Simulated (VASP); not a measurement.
The system is YNi2B2C.

```
Y Ni C B
1.0
    -1.77439    1.77439    5.18626
     1.77439   -1.77439    5.18626
     1.77439    1.77439   -5.18626
Y Ni C B
1 2 1 2
Direct
  0.50000 0.50000 0.00000
  0.25000 0.75000 0.50000
  0.75000 0.25000 0.50000
  0.00000 0.00000 0.00000
  0.85610 0.85610 0.00000
  0.14390 0.14390 0.00000
```

The cell is a database's computed one.

Base run:

- Program: VASP 6.6.1
- Functional: PBE
- Potentials or basis: VASP PAW PBE potentials, release 64 (Y_sv, Ni, C, B)
- Cutoff: 500 eV
- k mesh: 8 × 8 × 8
- Occupations: fermi-dirac, width 0.05 eV
- Spin: collinear spin, ferromagnetic start
- Starting moments: [0.0, 1.0, 1.0, 0.0, 0.0, 0.0] μB

Its results: pressure 0.2 GPa; net moment 0.00 μB per cell; largest force 0.066 eV/Å.

After a change of settings the same cell gave: pressure -4.4 GPa; net moment 0.00 μB per cell; largest force 0.136 eV/Å. Which change was it?
A. functional from PBE to revTPSS; cutoff from 500 eV to 520 eV
B. functional from PBE to TPSS; cutoff from 500 eV to 520 eV; further incar settings from ALGO = Normal; EDIFF = 1e-07; NBANDS = 34 to ALGO = Normal; EDIFF = 1e-07
C. functional from PBE to r2SCAN; cutoff from 500 eV to 520 eV; further incar settings from ALGO = Normal; EDIFF = 1e-07; NBANDS = 34 to ALGO = Normal; EDIFF = 1e-07

A.

Caveats: the PAW data sets were made with another functional, which shifts forces and pressure a little (some runs).

Wall time of the runs with 6 atoms in the input: PBE band structure, 25 min; TPSS band structure, 52 min; revTPSS band structure, 56 min; r2SCAN band structure, 66 min. They ran on one MPI rank of various Intel Xeon processors. Launch command: `mpirun -np 1 vasp_std > vasp.out`. The times give a sense of scale, and aren't a controlled comparison. The hosts were shared with other jobs.
